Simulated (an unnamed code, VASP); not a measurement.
# CsAu in two plane-wave programs, part 2 of 2

One calculation is typed for both programs; each brings its own data sets and cutoff. How far apart do they land?  The cell comes out of the VASP series on this material, whose earlier steps may have relaxed, scaled or displaced it; both programs get it as it stands.

VASP 6.6.1 and the unnamed code.

So far: Set-up; VASP: relaxation of cell and atoms, r2SCAN with rVV10.

## Step 3: unnamed code: relaxation of cell and atoms, r2SCAN with rVV10

Level of this step: the unnamed code beside VASP: Kohn-Sham DFT, plane waves, r2SCAN with rVV10 (unnamed code).

The unnamed code runs on its default PAW (the set named soft_2) files.

The same cell, functional, mesh and smearing now go to the unnamed code, which takes its cutoff from its data sets.

input.yaml

```yaml
crystal:
  lattice:
    - [4.2052538032, 0.0, 0.0]
    - [0.0, 4.2052538032, 0.0]
    - [0.0, 0.0, 4.2052538032]
  atoms:
    - { symbol: Au, position: [0.0, 0.0, 0.0] }
    - { symbol: Cs, position: [0.5, 0.5, 0.5] }
hamiltonian:
  xc: r2scan
  pseudopotentials: { kind: paw }
  dispersion: rvv10
kpoints:
  mp_grid: { grid: [10, 10, 10] }
scf:
  occupations: { method: methfessel_paxton, width: 0.15 }
relax:
  f_tol: 0.01
  max_steps: 60
  cell: { stress_tol: 0.05 }
output:
  forces: true
  stress: true
```

Started as:

```console
dft run input.yaml --threads 4 --pin off --max-ram 9216MiB --backend cpu --events-out ev --progress --plain --runs-dir out
```

Numbers of over 12 decimals in the logs are rounded to 6 here.

Log:

```text
Engine: dft, aarch64-unknown-linux-gnu
Pseudopotentials: kind: paw
Pseudopotential: Au, paw, valence charge 19, recommended cutoff 500 eV (meta_gga), Au.paw
Pseudopotential: Cs, paw, valence charge 9, recommended cutoff 500 eV (meta_gga), Cs.paw
Functional definition: r2SCAN+rVV10
  parameter k0 = 0.174
  parameter k1 = 0.065
  parameter a1 = 4.9479
  exchange = r2scan_x(k0 = k0, k1 = k1, a1 = a1)
  correlation = r2scan_c + rvv10(11.95, 0.0093)
Crystal: 2 atoms, lattice volume = 74.366 Å³
Basis set: ecut = 500 eV, 1863 PW (Γ), exchange–correlation on 144×144×144 points (64 copies of the dense FFT grid, shifted against one another)
Bands: 18, of which v1, the nominal top of the filled ones, is band 14 counted from 1 (13 counted from 0)
Symmetry: 48 space group operations
Space group: Pm-3m (ITA 221), of the structure as read, at distance tolerance 4.2e-5 Å
k-points: 56 of 1000
Non-local potential: Au, projectors of the file, l = 0: 3, l = 1: 2, l = 2: 2, l = 3: 1
Non-local potential: Cs, projectors of the file, l = 0: 3, l = 1: 2, l = 2: 2, l = 3: 2
PAW form: soft (Blöchl's): semilocal exchange-correlation on the pseudo side does not see the compensation charge
rVV10 density: all electrons in the spheres
PAW frozen core: Au, regenerated for the run's functional (the file was generated under x = pbe(κ = 0.804, μ = 0.219515), c = pbe(β = 0.066725))
PAW frozen core: Cs, regenerated for the run's functional (the file was generated under x = pbe(κ = 0.804, μ = 0.219515), c = pbe(β = 0.066725))
PAW one-centre angular grid: Au, 590 points (default); XC on 160 Gauss nodes
PAW one-centre angular grid: Cs, 302 points (default); XC on 160 Gauss nodes
Initial density: superposition of atomic densities (neutral atoms: chi_scale 0, normalization atom), corrected by the library's trained network
Initial wavefunctions: pseudopotential atomic-orbital guess
Functional: x = r2scan, c = r2scan + rvv10(b = 11.95, C = 0.0093); τ floored in thin density (d = 2e-4 eV/Å³)
SCF iter   1: F=—  HF=-18844.721768 eV  |F-HF|=—  |Δ(HF+E_count)|=         —  Δρ=7.34e-3  dr2=6.51e-2  dr2_τ=2.35e-2  ethr=1.77e-3  ⟨swp⟩=5.6  Hψ=5010  notcnv=0
preconditioner: auto → Resta (q_TF=auto, 2.318 Å⁻¹)  ε∞=5.2  [insulator: Δε(μ)=1.291 eV  Ē_g=8.876 eV  σ=0.150 eV  W_gap=1.00  n_scr=18 (ndim 8)  ℏωp=18.3 eV  f_vac=0.000  D(μ)=-0.00/eV (n_scr^D=0)  ε∞_Penn≈5.2]
SCF iter   2: F=—  HF=-18844.762216 eV  |F-HF|=—  |Δ(HF+E_count)|=   4.04e-2  S|Δr|=    0.00e0  Δρ=2.40e-3  dr2=5.65e-3  dr2_τ=2.11e-3  ethr=2.32e-4  ⟨swp⟩=2.1  Hψ=1999  notcnv=0
SCF iter   3: F=—  HF=-18844.762992 eV  |F-HF|=—  |Δ(HF+E_count)|=   7.76e-4  S|Δr|=    0.00e0  Δρ=1.04e-3  dr2=1.08e-3  dr2_τ=1.17e-4  ethr=2.02e-5  ⟨swp⟩=2.3  Hψ=1466  notcnv=0
SCF iter   4: F=—  HF=-18844.763030 eV  |F-HF|=—  |Δ(HF+E_count)|=   3.82e-5  S|Δr|=    0.00e0  Δρ=2.20e-4  dr2=4.83e-5  dr2_τ=2.82e-6  ethr=3.87e-6  ⟨swp⟩=2.1  Hψ=1561  notcnv=0
SCF iter   5: F=—  HF=-18844.763035 eV  |F-HF|=—  |Δ(HF+E_count)|=   4.54e-6  S|Δr|=    0.00e0  Δρ=5.81e-5  dr2=2.45e-6  dr2_τ=1.46e-7  ethr=1.72e-7  ⟨swp⟩=2.0  Hψ=1582  notcnv=0
SCF iter   6: F=-18844.763037 eV  HF=-18844.763036 eV  |F-HF|=6.56e-8  |Δ(HF+E_count)|=   1.66e-6  S|Δr|=    0.00e0  Δρ=9.50e-6  dr2=6.66e-8  dr2_τ=7.26e-9  ethr=3.57e-10  ⟨swp⟩=3.8  Hψ=4542  notcnv=0
SCF 1 converged in 6 iterations: F = -18844.763037 eV  dr2 = 6.66e-8
  greatest PAW one-centre occupation: 1.002 electrons in one spin orbital (limit 2), on the Au atom at site 0 (counted from 0), in its partial waves of l = 0
relax step   1: F+E_penalty+E_count = -18844.76303655 eV  Δ(F+E_penalty+E_count) = +0.000e0 eV  max|allowed force component| = 1.742e-30 eV/Å  Δτ_max = 0.0000 Å  P = -0.181 GPa  Ω = 74.366 Å³  (6 SCF iters, dr2 threshold 1.00e-7 eV, accepted)
[...]
relax step   2: F+E_penalty+E_count = -18844.76339568 eV  Δ(F+E_penalty+E_count) = -3.591e-4 eV  max|allowed force component| = 8.546e-31 eV/Å  Δτ_max = 0.0000 Å  P = -0.103 GPa  Ω = 74.017 Å³  energy of the carried Pulay correction = +4.842e-5 eV  (5 SCF iters, dr2 threshold 8.19e-8 eV, accepted)
[...]
relax step   3: F+E_penalty+E_count = -18844.76360546 eV  Δ(F+E_penalty+E_count) = -2.098e-4 eV  max|allowed force component| = 5.588e-31 eV/Å  Δτ_max = 0.0000 Å  P = +0.002 GPa  Ω = 73.557 Å³  energy of the carried Pulay correction = +1.125e-4 eV  (5 SCF iters, dr2 threshold 2.67e-8 eV, accepted)
[...]
relax step   4: F+E_penalty+E_count = -18844.76349503 eV  Δ(F+E_penalty+E_count) = +1.104e-4 eV  max|allowed force component| = 2.630e-31 eV/Å  Δτ_max = 0.0000 Å  P = +0.001 GPa  Ω = 73.557 Å³  stress off target by 5.61e-4 GPa  SCF on the basis re-selected at this cell (its energy is not comparable with the rows above)  (5 SCF iters)
basis re-selected at this cell: Δ(F+E_penalty+E_count) = +1.104e-4 eV, ΔP = -0.002 GPa vs the last step (what re-selecting the basis moved, of the pressure what is left beyond the Pulay correction that the steps carried, after the strain that the cell walked since its last selection, with what the two solves' SCF thresholds leave and, on support functions, any second-order correction that the steps lacked; it is no m [...]
SCF converged after 5 iterations
Stability not checked: this state was not tested for a lower state beside it, because cold or Methfessel-Paxton smearing, or corrected tetrahedra, fill the levels in a way that the test cannot read (fill_not_monotonic; see scf.lower_state_search)
Free energy (F): -18844.763495 eV
Harris-Foulkes:  -18844.763495 eV  (|F-HF|=7.28e-12)
Internal energy: -18844.763495 eV  (E = F + TS)
E sigma→0 (E₀):  -18844.763495 eV
Fermi energy:    8.090874 eV
Step filling:    the computed levels leave a gap of 1.1888 eV = 7.9 smearing widths at the electron count; against every level under it full and every level over it empty, smearing changes F+E_penalty+E_count by +2.08e-8 meV and its σ→0 estimate by -1.47e-7 meV
--- Per-component energies (eV) ---
  E_band       = -464.118458
  E_kinetic    = 752.150071
  E_local      = -3240.960280  (includes V_loc(G=0)·N_el)
  E_nonlocal   = 103.530439
  E_hartree    = 1368.061238
  E_xc         = -376.163933
  E_vxc        = -446.452614  (∫ρ·V_xc dr)
  E_paw        = -14825.002876  (= ΣΔE_a)
  E_vpaw       = -397.189825  (= ΣTr[D̂ρ^β])
  E_aug_tail   = 0.000527  (compensation charges beyond the density's cutoff)
  E_vtau       = 28.680686  (kinetic-family band-sum trace: ∫τ·v_τ [+ j·A + Jᵃ·Aᵃ] dr)
  E_ewald      = -2626.252235
  E_core_change = -0.126444  (= ΣΔE_core)
  E_smearing   = 0.000000  (= −TS)
  E_closure    = -0.000000  (closes the sum)
  Σ components = -18844.763495   (vs F -18844.763495, Δ=0.00e0)
--- Forces (eV/Å), atoms counted from 1 ---
  atom   1  Au    -0.00000000     0.00000000    -0.00000000
  atom   2  Cs    -0.00000000     0.00000000     0.00000000
  max |Σ_I F_I| component: 3.29e-31 eV/Å
--- Stress (GPa, compression-positive) ---
        0.000561      -0.000000       0.000000
       -0.000000       0.000561      -0.000000
        0.000000      -0.000000       0.000561
  P = ⅓ Tr σ = 0.0006 GPa (0.006 kbar)
--- Relaxed structure (3 steps of the walk, 3 accepted, 1 SCFs on fresh bases) ---
  F+E_penalty+E_count = -18844.76349503 eV   max|allowed force component| = 2.630e-31 eV/Å   (the final SCF, on the basis selected at the relaxed cell)
  cell:  # Å, volume = 73.5567 Å³
    - [4.189937, 0, 0]
    - [0, 4.189937, 0]
    - [0, 0, 4.189937]
  atoms:
    - { symbol: Au, position: [0, 0, 0] }
    - { symbol: Cs, position: [0.5, 0.5, 0.5] }
```

Run time: 12 s. Hardware: 4 threads of Arm Neoverse V1, shared host; peak memory 0.66 GiB; 47 s of CPU time.

## Step 4: Differences

Known differences besides the PAW data sets themselves: VASP keeps PBE cores, the unnamed code makes them for the functional; both relaxations stop at a tolerance, which leaves soft axes loose, and VASP keeps its plane-wave basis; the data sets hold 28 valence electrons in the unnamed code (default PAW (the set named soft_2) files) and 20 in VASP; the cutoff is 500 eV in the unnamed code and 450 eV in VASP; the unnamed code adds a Pulay correction to the stress that steers its cell, VASP none. Total energies have different zeros and are not compared.

The two programs side by side:

```
                                         quantity  unnamed  VASP  difference
                                      volume (Å³)   73.56  74.50     -1.26 %
edge a after relaxation, in the typed setting (Å)   4.190  4.208     -0.42 %
```

The walks stopped with 0.00 GPa left in the unnamed code and -0.02 GPa in VASP; each walk ends within a tolerance, so the volume difference is uncertain by about these residues over the bulk modulus, most in soft cells.

A further unnamed-code single point at VASP's end cell gives -0.21 GPa where VASP has -0.02 GPa.

## Step 5: Summary of results

```
difference in volume (relaxation of cell and atoms, r2SCAN with rVV10) : -1.3 %
```

**Reading.** The difference in volume is -1.3 % (relaxation of cell and atoms, r2SCAN with rVV10), beyond the 1.2 % picked in this series as the mark of a large difference, as far as the stopping tolerances let one tell. A pressure difference of -0.19 GPa at VASP's end cell goes with -1.3 % of volume, which implies a bulk modulus near 17 GPa: the cell is soft, so a small pressure moves it far. How closely two codes agree says nothing of how well the functional describes the real material.

[Lines on the potential files, build, host, timing and source positions are cut from VASP's logs without a mark.]

[Logs are printed without paths, hosts, clocks, repeated set-up lines and the standing remarks that a program may print on its own settings, such as how far it seeks lower states.]

[Hosts, paths, dates, database ids (printed as entryN), source tags and the programs' standing remarks are cut or masked in the printed files.]
